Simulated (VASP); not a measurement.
# SrMg (P1) in VASP: a series of runs

SrMg is run at these levels: PBEsol; tasks: single point.

Everything below comes from runs of VASP 6.6.1. Logs are shortened: lines on timing, memory, paths and dates and some standing lists are left out, and cuts for length are marked.

### 1 The cell of the first run

The typed cell holds 2 atoms: a = 3.809 Å, b = 3.889 Å, c = 3.886 Å, α = 89.74°, β = 89.03°, γ = 90.03°.

### 2 Single point, PBEsol

INCAR

```
PREC     = Accurate       # precision mode
ENCUT    = 520            # plane-wave cutoff, eV
EDIFF    = 1E-6           # SCF threshold, eV
ISMEAR   = 0              # smearing method
SIGMA    = 0.1            # smearing width, eV
LREAL    = F              # projectors in reciprocal space
LASPH    = T              # aspherical terms in the spheres
NELM     = 60             # most SCF steps
ALGO     = Normal         # electronic algorithm
ISIF     = 2              # what is computed and relaxed
LWAVE    = F              # write WAVECAR
LCHARG   = F              # write CHGCAR
GGA      = PS             # functional
NBANDS   = 13             # bands
```

KPOINTS

```
Automatic mesh
0
Gamma
  1 1 1
```

POSCAR

```
SrMg
1.0
    3.8084019624     -0.0009469222      0.0326174695
   -0.0009469222      3.8892257059      0.0086801569
    0.0326174695      0.0086801569      3.8856044444
Sr Mg
1 1
Direct
    0.4945492651      0.5342279889      0.5112401969
    0.0070085697     -0.0249822653     -0.0191413775
```

Potentials or basis: VASP PAW PBE potentials, release 64 (Sr_sv, Mg).

Command:

```
cat potpaw_PBE.64/Sr_sv/POTCAR potpaw_PBE.64/Mg/POTCAR > POTCAR
mpirun -np 1 vasp_gam > vasp.out
```

OUTCAR:

```text
PREC = Accurate
   ENCUT = 520
   EDIFF = 1E-6
   ISMEAR = 0
   LREAL = F
   LASPH = T
   NELM = 60
   ISIF = 2
   GGA = PS

 ion  position               nearest neighbor table
   1  0.495  0.534  0.511-   2 3.10   2 3.20   2 3.28   2 3.29   2 3.37   2 3.46   2 3.55   2 3.56

   2  0.007  0.975  0.981-   1 3.10   1 3.20   1 3.28   1 3.29   1 3.37   1 3.46   1 3.55   1 3.56

  LATTYP: Found a triclinic cell.
 ALAT       =     5.3946408450
 B/A-ratio  =     0.7059861564
 C/A-ratio  =     0.7209442888
 COS(alpha) =     0.0004729800
 COS(beta)  =     0.0035490056
 COS(gamma) =     0.6937718918

  Lattice vectors:

 A1 = (   3.7757844929,  -0.0096270791,  -3.8529869749)
 A2 = (   3.8084019624,  -0.0009469222,   0.0326174695)
 A3 = (   0.0009469222,  -3.8892257059,  -0.0086801569)

Analysis of symmetry for initial positions (statically):
=====================================================================
 Subroutine PRICEL returns:
 Original cell was already a primitive cell.

 Routine SETGRP: Setting up the symmetry group for a
 triclinic supercell.

 Subroutine GETGRP returns: Found  1 space group operations
 (whereof  1 operations were pure point group operations)
 out of a pool of  2 trial point group operations.

The static configuration has the point symmetry C_1 .

Analysis of symmetry for dynamics (positions and initial velocities):
=====================================================================
 Subroutine PRICEL returns:
 Original cell was already a primitive cell.

 Routine SETGRP: Setting up the symmetry group for a
 triclinic supercell.

 Subroutine GETGRP returns: Found  1 space group operations
 (whereof  1 operations were pure point group operations)
 out of a pool of  2 trial point group operations.

The dynamic configuration has the point symmetry C_1 .

 Subroutine INISYM returns: Found  1 space group operations
 (whereof  1 operations are pure point group operations),
 and found     1 'primitive' translations

----------------------------------------------------------------------------------------

                                     Primitive cell

  volume of cell :      57.5481

  direct lattice vectors                    reciprocal lattice vectors
     3.808401962 -0.000946922  0.032617470     0.262596223  0.000068855 -0.002204502
    -0.000946922  3.889225706  0.008680157     0.000068855  0.257121888 -0.000574970
     0.032617470  0.008680157  3.885604444    -0.002204502 -0.000574970  0.257380006

  length of vectors
     3.808541755  3.889235508  3.885751040     0.262605485  0.257122540  0.257390089

  position of ions in fractional coordinates (direct lattice)
     0.494549265  0.534227989  0.511240197
     0.007008570  0.975017735  0.980858623

  ion indices of the primitive-cell ions
   primitive index   ion index
                 1           1
                 2           2

----------------------------------------------------------------------------------------

 KPOINTS: Automatic mesh

Automatic generation of k-mesh.
 Grid dimensions read from file:
 generate k-points for:    1    1    1

 Generating k-lattice:

  Cartesian coordinates                     Fractional coordinates (reciprocal lattice)
     0.262596223  0.000068855 -0.002204502     1.000000000  0.000000000  0.000000000
     0.000068855  0.257121888 -0.000574970     0.000000000  1.000000000 -0.000000000
    -0.002204502 -0.000574970  0.257380006     0.000000000 -0.000000000  1.000000000

  Length of vectors
     0.262605485  0.257122540  0.257390089

  Shift w.r.t. Gamma in fractional coordinates (k-lattice)
     0.000000000  0.000000000  0.000000000

 Subroutine IBZKPT returns following result:
 ===========================================

 Found      1 irreducible k-points:

 Following reciprocal coordinates:
            Coordinates               Weight
  0.000000  0.000000  0.000000      1.000000
   k-points           NKPTS =      1   k-points in BZ     NKDIM =      1   number of bands    NBANDS=     13
   number of dos      NEDOS =    301   number of ions     NIONS =      2
   total plane-waves  NPLWV =  25200
   dimension x,y,z NGX =    28 NGY =   30 NGZ =   30
   dimension x,y,z NGXF=    56 NGYF=   60 NGZF=   60
   ions per type =               1   1
   NGX,Y,Z   is equivalent  to a cutoff of  12.22, 12.82, 12.84 a.u.
   NGXF,Y,Z  is equivalent  to a cutoff of  24.44, 25.65, 25.67 a.u.
 SYSTEM =  unknown system
   PREC   = accura    normal or accurate (medium, high low for compatibility)
   ISTART =      0    job   : 0-new  1-cont  2-samecut
   ICHARG =      2    charge: 1-file 2-atom 10-const
   ISPIN  =      1    spin polarized calculation?
   LNONCOLLINEAR =      F non collinear calculations
   LSORBIT =      F    spin-orbit coupling
   LASPH  =      T    aspherical Exc in radial PAW
   ENCUT  =  520.0 eV  38.22 Ry    6.18 a.u.   7.08  7.23  7.22*2*pi/ulx,y,z
   NELM   =     60;   NELMIN=  2; NELMDL= -5     # of ELM steps
   EDIFF  = 0.1E-05   stopping-criterion for ELM
   LREAL  =      F    real-space projection
   EDIFFG = 0.1E-04   stopping-criterion for IOM
   NSW    =      0    number of steps for IOM
   IBRION =     -1    ionic relax: 0-MD 1-quasi-New 2-CG
   NFREE  =      0    steps in history (QN), initial steepest desc. (CG)
   ISIF   =      2    stress and relaxation
   ISYM   =      2    0-nonsym 1-usesym 2-fastsym
   POTIM  = 0.5000    time-step for ionic-motion
   TEBEG  =    0.0;   TEEND  =   0.0 temperature during run
   PSTRESS=    0.0 pullay stress
   NELECT =      12.0000    total number of electrons
   NUPDOWN=      -1.0000    fix difference up-down
   EMIN   =  10.00;   EMAX   =-10.00  energy-range for DOS
   EFERMI =   0.00;   METHOD = LEGACY
   ISMEAR =     0;   SIGMA  =   0.10  broadening in eV -4-tet -1-fermi 0-gaus
   EFERMI_NEDOS =   21; number of points for ismear=-14 and -15
   IALGO  =     38    algorithm
   IMIX   =      4    mixing-type and parameters
     AMIX     =   0.40;   BMIX     =  1.00
     AMIX_MAG =   1.60;   BMIX_MAG =  1.00
  volume/ion in A,a.u.               =      28.77       194.18
  Fermi-wavevector in a.u.,A,eV,Ry     =   0.970789  1.834525 12.822558  0.942431
  Thomas-Fermi vector in A             =   2.100953
   LORBIT       =      0    0 simple, 1 ext, 2 COOP (PROOUT), +10 PAW based schemes
   GGA     = PS    functional components
   LHFCALC =     F    Hartree Fock is set to
   AEXX    =    0.0000 exact exchange contribution
   IVDW    =     0    specifies the selected vdW correction
   LEPSILON=     F    determine dielectric tensor
   LRPA    =     F    only Hartree local field effects (RPA)
 non-spin polarized calculation
 Gauss-broadening in eV      SIGMA  =   0.10
  energy-cutoff  :      520.00
  volume of cell :       57.55
 maximum number of plane-waves:       773
   NGX = 15   NGY = 15   NGZ = 15

 number of electron      12.0000000 magnetization

 Free energy of the ion-electron system (eV)
  ---------------------------------------------------
  ext. energy  EPLUGINS =         0.00000000
  ---------------------------------------------------
  free energy    TOTEN  =        -4.38974427 eV

  energy without entropy =       -4.27920896  energy(sigma->0) =       -4.33447661

 E-fermi :   3.7419     XC(G=0):  -8.7734

 val. band max:        3.7275210103   @ k =   0.0000   0.0000   0.0000
 cond. band min:       3.7562385574   @ k =   0.0000   0.0000   0.0000
 fundamental gap:      0.0287175471
 Fermi energy:         3.7418797839

 k-point     1 :       0.0000    0.0000    0.0000
  band No.  band energies     occupation
      1     -31.2303      2.00000
      2     -13.3204      2.00000
      3     -13.2822      2.00000
      4     -13.2675      2.00000
      5      -2.6760      2.00000
      6       3.7275      1.16091
      7       3.7562      0.83909
      8       7.0690      0.00000
      9       7.1357      0.00000
     10       7.3837      0.00000
     11       8.7973      0.00000
     12       8.8605      0.00000
     13       8.9677      0.00000

------------------------ aborting loop because EDIFF is reached ----------------------------------------

  FORCE on cell =-STRESS in cart. coord.  units (eV):
  Direction    XX          YY          ZZ          XY          YZ          ZX
  --------------------------------------------------------------------------------------
  -------------------------------------------------------------------------------------
  Total       -1.7798048     -0.3899070     -0.7309839     -0.0381914      0.0529563     -0.2963378
  in kB      -49.5509347    -10.8552679    -20.3510730     -1.0632738      1.4743377     -8.2502380
  external PRESSURE =     -26.9190919 kB  Pullay stress =       0.0000000 kB

 VOLUME and BASIS-vectors are now :
 -----------------------------------------------------------------------------
  energy-cutoff  :      520.00
  volume of cell :       57.55
      direct lattice vectors                 reciprocal lattice vectors
     3.808401962 -0.000946922  0.032617470     0.262596223  0.000068855 -0.002204502
    -0.000946922  3.889225706  0.008680157     0.000068855  0.257121888 -0.000574970
     0.032617470  0.008680157  3.885604444    -0.002204502 -0.000574970  0.257380006

 POSITION                                       TOTAL-FORCE (eV/Angst)
 -----------------------------------------------------------------------------------
      1.89961      2.08170      2.00725         0.047306     -0.148144     -0.074970
      0.05776      3.80057      3.81992        -0.047306      0.148144      0.074970
 -----------------------------------------------------------------------------------
    total drift:                                0.000055     -0.000145     -0.000091

  FREE ENERGIE OF THE ION-ELECTRON SYSTEM (eV)
  ---------------------------------------------------
  free  energy   TOTEN  =        -4.3897442655 eV

  energy  without entropy=       -4.2792089590  energy(sigma->0) =       -4.33447661
```

Run time: 4.5 s. Hardware: 1 thread of Intel Xeon Platinum 8488C (Sapphire Rapids), shared host; peak memory 0.15 GiB.

What came out:

* Free energy: -4.3897 eV
* Pressure: -2.7 GPa
* Largest force: 0.173 eV/Å

Forces on the atoms (eV/Å):
```
Sr   0.047 -0.148 -0.075
Mg  -0.047  0.148  0.075
```

Caveat: the k points lie up to 1.65 Å⁻¹ apart, too coarse for converged energies, forces and pressures; the PAW data sets were made with another functional, which shifts forces and pressure a little.

### 3 Single point, PBEsol

INCAR: that of step 2 with these lines changed.

```diff
@@ -7,3 +7,3 @@
 LASPH    = T              # aspherical terms in the spheres
-NELM     = 60             # most SCF steps
+NELM     = 100            # most SCF steps
 ALGO     = Normal         # electronic algorithm
```

KPOINTS

```
Automatic mesh
0
Gamma
  2 2 2
```

POSCAR is that of step 2.

Potentials or basis: VASP PAW PBE potentials, release 64 (Sr_sv, Mg).

Command:

```
cat potpaw_PBE.64/Sr_sv/POTCAR potpaw_PBE.64/Mg/POTCAR > POTCAR
mpirun -np 1 vasp_std > vasp.out
```

It took 9.8 s on 1 thread of Intel Xeon Platinum 8488C (Sapphire Rapids), shared host; peak memory 0.16 GiB.

The run converged. Its results:

```yaml
Free_energy: -3.4434 eV
Pressure: 5.7 GPa
Largest_force: 0.584 eV/Å
Band_gap_on_the_k_mesh: zero (bands 6 and 7 overlap by 1.31 eV)
```

Forces on the atoms (eV/Å):
```
Sr   0.181 -0.471 -0.295
Mg  -0.181  0.471  0.295
```

Stress tensor (GPa, compression positive):
```
 4.74 -0.60  0.23
-0.60  6.42  0.79
 0.23  0.79  5.99
```

Levels at points of the mesh, in eV from the Fermi level:
| k point | band 3 | band 4 | band 5 | band 6 | band 7 | band 8 | band 9 | band 10 |
| --- | --- | --- | --- | --- | --- | --- | --- | --- |
| (0.00, 0.00, 0.00) | -17.64 | -17.61 | -5.52 | 0.30 | 0.37 | 4.27 | 4.34 | 4.58 |
| (0.50, 0.00, 0.00) | -17.61 | -17.59 | -2.72 | -2.63 | 1.43 | 2.10 | 2.13 | 5.07 |
| (0.00, 0.50, 0.00) | -17.61 | -17.58 | -2.91 | -2.66 | 1.36 | 2.13 | 2.41 | 5.23 |
| (0.50, 0.50, 0.00) | -17.90 | -17.56 | -2.61 | -0.06 | 0.09 | 0.32 | 2.94 | 3.10 |
| (0.00, 0.00, 0.50) | -17.61 | -17.59 | -2.85 | -2.70 | 1.35 | 2.15 | 2.38 | 5.14 |
| (0.50, 0.00, 0.50) | -17.88 | -17.58 | -2.63 | -0.01 | 0.09 | 0.29 | 3.00 | 3.12 |
| (0.00, 0.50, 0.50) | -17.89 | -17.56 | -2.65 | -0.15 | 0.00 | 0.23 | 3.18 | 3.25 |
| (0.50, 0.50, 0.50) | -17.86 | -17.84 | -1.13 | -1.11 | -1.01 | 1.17 | 3.69 | 3.79 |

Caveat: the k points lie up to 0.82 Å⁻¹ apart, too coarse for converged energies and pressures of a metal; the PAW data sets were made with another functional, which shifts forces and pressure a little.

### 4 Single point, PBEsol

INCAR

```
PREC = Accurate ; ENCUT = 520
EDIFF = 1E-6 ; ISMEAR = 0
SIGMA = 0.1 ; LREAL = False
LASPH = True ; NELM = 80
ALGO = Fast ; ISIF = 2
LWAVE = False ; LCHARG = False
GGA = PS ; NBANDS = 13
```

KPOINTS

```
regular mesh
0
Gamma
  4 4 4
```

POSCAR is that of step 3.

Potentials or basis: VASP PAW PBE potentials, release 64 (Sr_sv, Mg).

Command:

```
cat potpaw_PBE.64/Sr_sv/POTCAR potpaw_PBE.64/Mg/POTCAR > POTCAR
mpirun -np 1 vasp_std > vasp.out
```

OUTCAR:

```text
PREC = Accurate
   ENCUT = 520
   EDIFF = 1E-6
   ISMEAR = 0
   LREAL = False
   LASPH = True
   NELM = 80
   ISIF = 2
   GGA = PS

 ion  position               nearest neighbor table
   1  0.495  0.534  0.511-   2 3.10   2 3.20   2 3.28   2 3.29   2 3.37   2 3.46   2 3.55   2 3.56

   2  0.007  0.975  0.981-   1 3.10   1 3.20   1 3.28   1 3.29   1 3.37   1 3.46   1 3.55   1 3.56

  LATTYP: Found a triclinic cell.
 ALAT       =     5.3946408450
 B/A-ratio  =     0.7059861564
 C/A-ratio  =     0.7209442888
 COS(alpha) =     0.0004729800
[... 578 lines left out ...]

  FORCE on cell =-STRESS in cart. coord.  units (eV):
  Direction    XX          YY          ZZ          XY          YZ          ZX
  --------------------------------------------------------------------------------------
  -------------------------------------------------------------------------------------
  Total        2.3647288      2.3619078      2.4967119     -0.0929040      0.1905162     -0.2560523
  in kB       65.8356034     65.7570661     69.5101015     -2.5865084      5.3040975     -7.1286648
  external PRESSURE =      67.0342570 kB  Pullay stress =       0.0000000 kB

 VOLUME and BASIS-vectors are now :
 -----------------------------------------------------------------------------
  energy-cutoff  :      520.00
  volume of cell :       57.55
      direct lattice vectors                 reciprocal lattice vectors
     3.808401962 -0.000946922  0.032617470     0.262596223  0.000068855 -0.002204502
    -0.000946922  3.889225706  0.008680157     0.000068855  0.257121888 -0.000574970
     0.032617470  0.008680157  3.885604444    -0.002204502 -0.000574970  0.257380006

 POSITION                                       TOTAL-FORCE (eV/Angst)
 -----------------------------------------------------------------------------------
      1.89961      2.08170      2.00725         0.185535     -0.740870     -0.405508
      0.05776      3.80057      3.81992        -0.185535      0.740870      0.405508
 -----------------------------------------------------------------------------------
    total drift:                               -0.000157      0.001584      0.000650

  FREE ENERGIE OF THE ION-ELECTRON SYSTEM (eV)
  ---------------------------------------------------
  free  energy   TOTEN  =        -3.2368922264 eV

  energy  without entropy=       -3.2242222399  energy(sigma->0) =       -3.23055723
```

OSZICAR:

```text
N       E                     dE             d eps       ncg     rms          rms(c)
DAV:   1     0.442991920465E+02    0.44299E+02   -0.56482E+03   952   0.765E+02
DAV:   2    -0.618691158002E+00   -0.44918E+02   -0.43816E+02  1213   0.164E+02
DAV:   3    -0.317792462555E+01   -0.25592E+01   -0.25387E+01  1532   0.295E+01
DAV:   4    -0.327976069940E+01   -0.10184E+00   -0.10178E+00  1239   0.448E+00
DAV:   5    -0.328323806692E+01   -0.34774E-02   -0.34772E-02  1375   0.646E-01    0.192E+01
RMM:   6    -0.325194618702E+01    0.31292E-01   -0.16377E-02   956   0.101E+00    0.110E+01
RMM:   7    -0.323690308564E+01    0.15043E-01   -0.32994E-02  1116   0.145E+00    0.321E-01
RMM:   8    -0.323674349291E+01    0.15959E-03   -0.48579E-03  1297   0.370E-01    0.106E-01
RMM:   9    -0.323685717448E+01   -0.11368E-03   -0.91923E-04  1510   0.131E-01    0.625E-02
RMM:  10    -0.323688558389E+01   -0.28409E-04   -0.19320E-04  1546   0.624E-02    0.356E-02
RMM:  11    -0.323689007375E+01   -0.44899E-05   -0.58094E-05  1570   0.338E-02    0.188E-02
RMM:  12    -0.323689161942E+01   -0.15457E-05   -0.16233E-05  1480   0.172E-02    0.759E-03
RMM:  13    -0.323689222639E+01   -0.60697E-06   -0.54272E-06  1185   0.971E-03
   1 F= -.32368922E+01 E0= -.32305572E+01  d E =-.126700E-01
```

stdout:

```text
POSCAR found type information on POSCAR SrMg
 POSCAR found :  2 types and       2 ions
 scaLAPACK will be used
 -----------------------------------------------------------------------------
|                                                                             |
|                                                                             |
|     You enforced a specific xc type in the INCAR file but a different       |
|     I HOPE YOU KNOW WHAT YOU ARE DOING!                                     |
|                                                                             |
 -----------------------------------------------------------------------------

 LDA part: xc-table for (Slater+PW92), standard interpolation
 POSCAR, INCAR and KPOINTS ok, starting setup
 FFT: planning ... GRIDC
 FFT: planning ... GRID_SOFT
 FFT: planning ... GRID
 WAVECAR not read
 entering main loop
WARNING in EDDRMM: call to ZHEGV failed, returncode =   8  4      6
WARNING in EDDRMM: call to ZHEGV failed, returncode =   6  3      8
```

It took 32 s on 1 thread of Intel Xeon Platinum 8488C (Sapphire Rapids), shared host; peak memory 0.17 GiB.

Results:

```
Free energy            : -3.2369 eV
Pressure               : 6.7 GPa
Largest force          : 0.865 eV/Å
Band gap on the k mesh : zero (bands 6 and 7 overlap by 1.34 eV)
```

Forces in eV/Å, atoms in the order of the input:
```
Sr   0.186 -0.741 -0.406
Mg  -0.186  0.741  0.406
```

Caveat: the k points lie up to 0.41 Å⁻¹ apart, too coarse for converged energies and pressures of a metal; the PAW data sets were made with another functional, which shifts forces and pressure a little.

[end of part 1 of 2]

The gap in the log of VASP goes by the Fermi energy; the results here count the filled bands.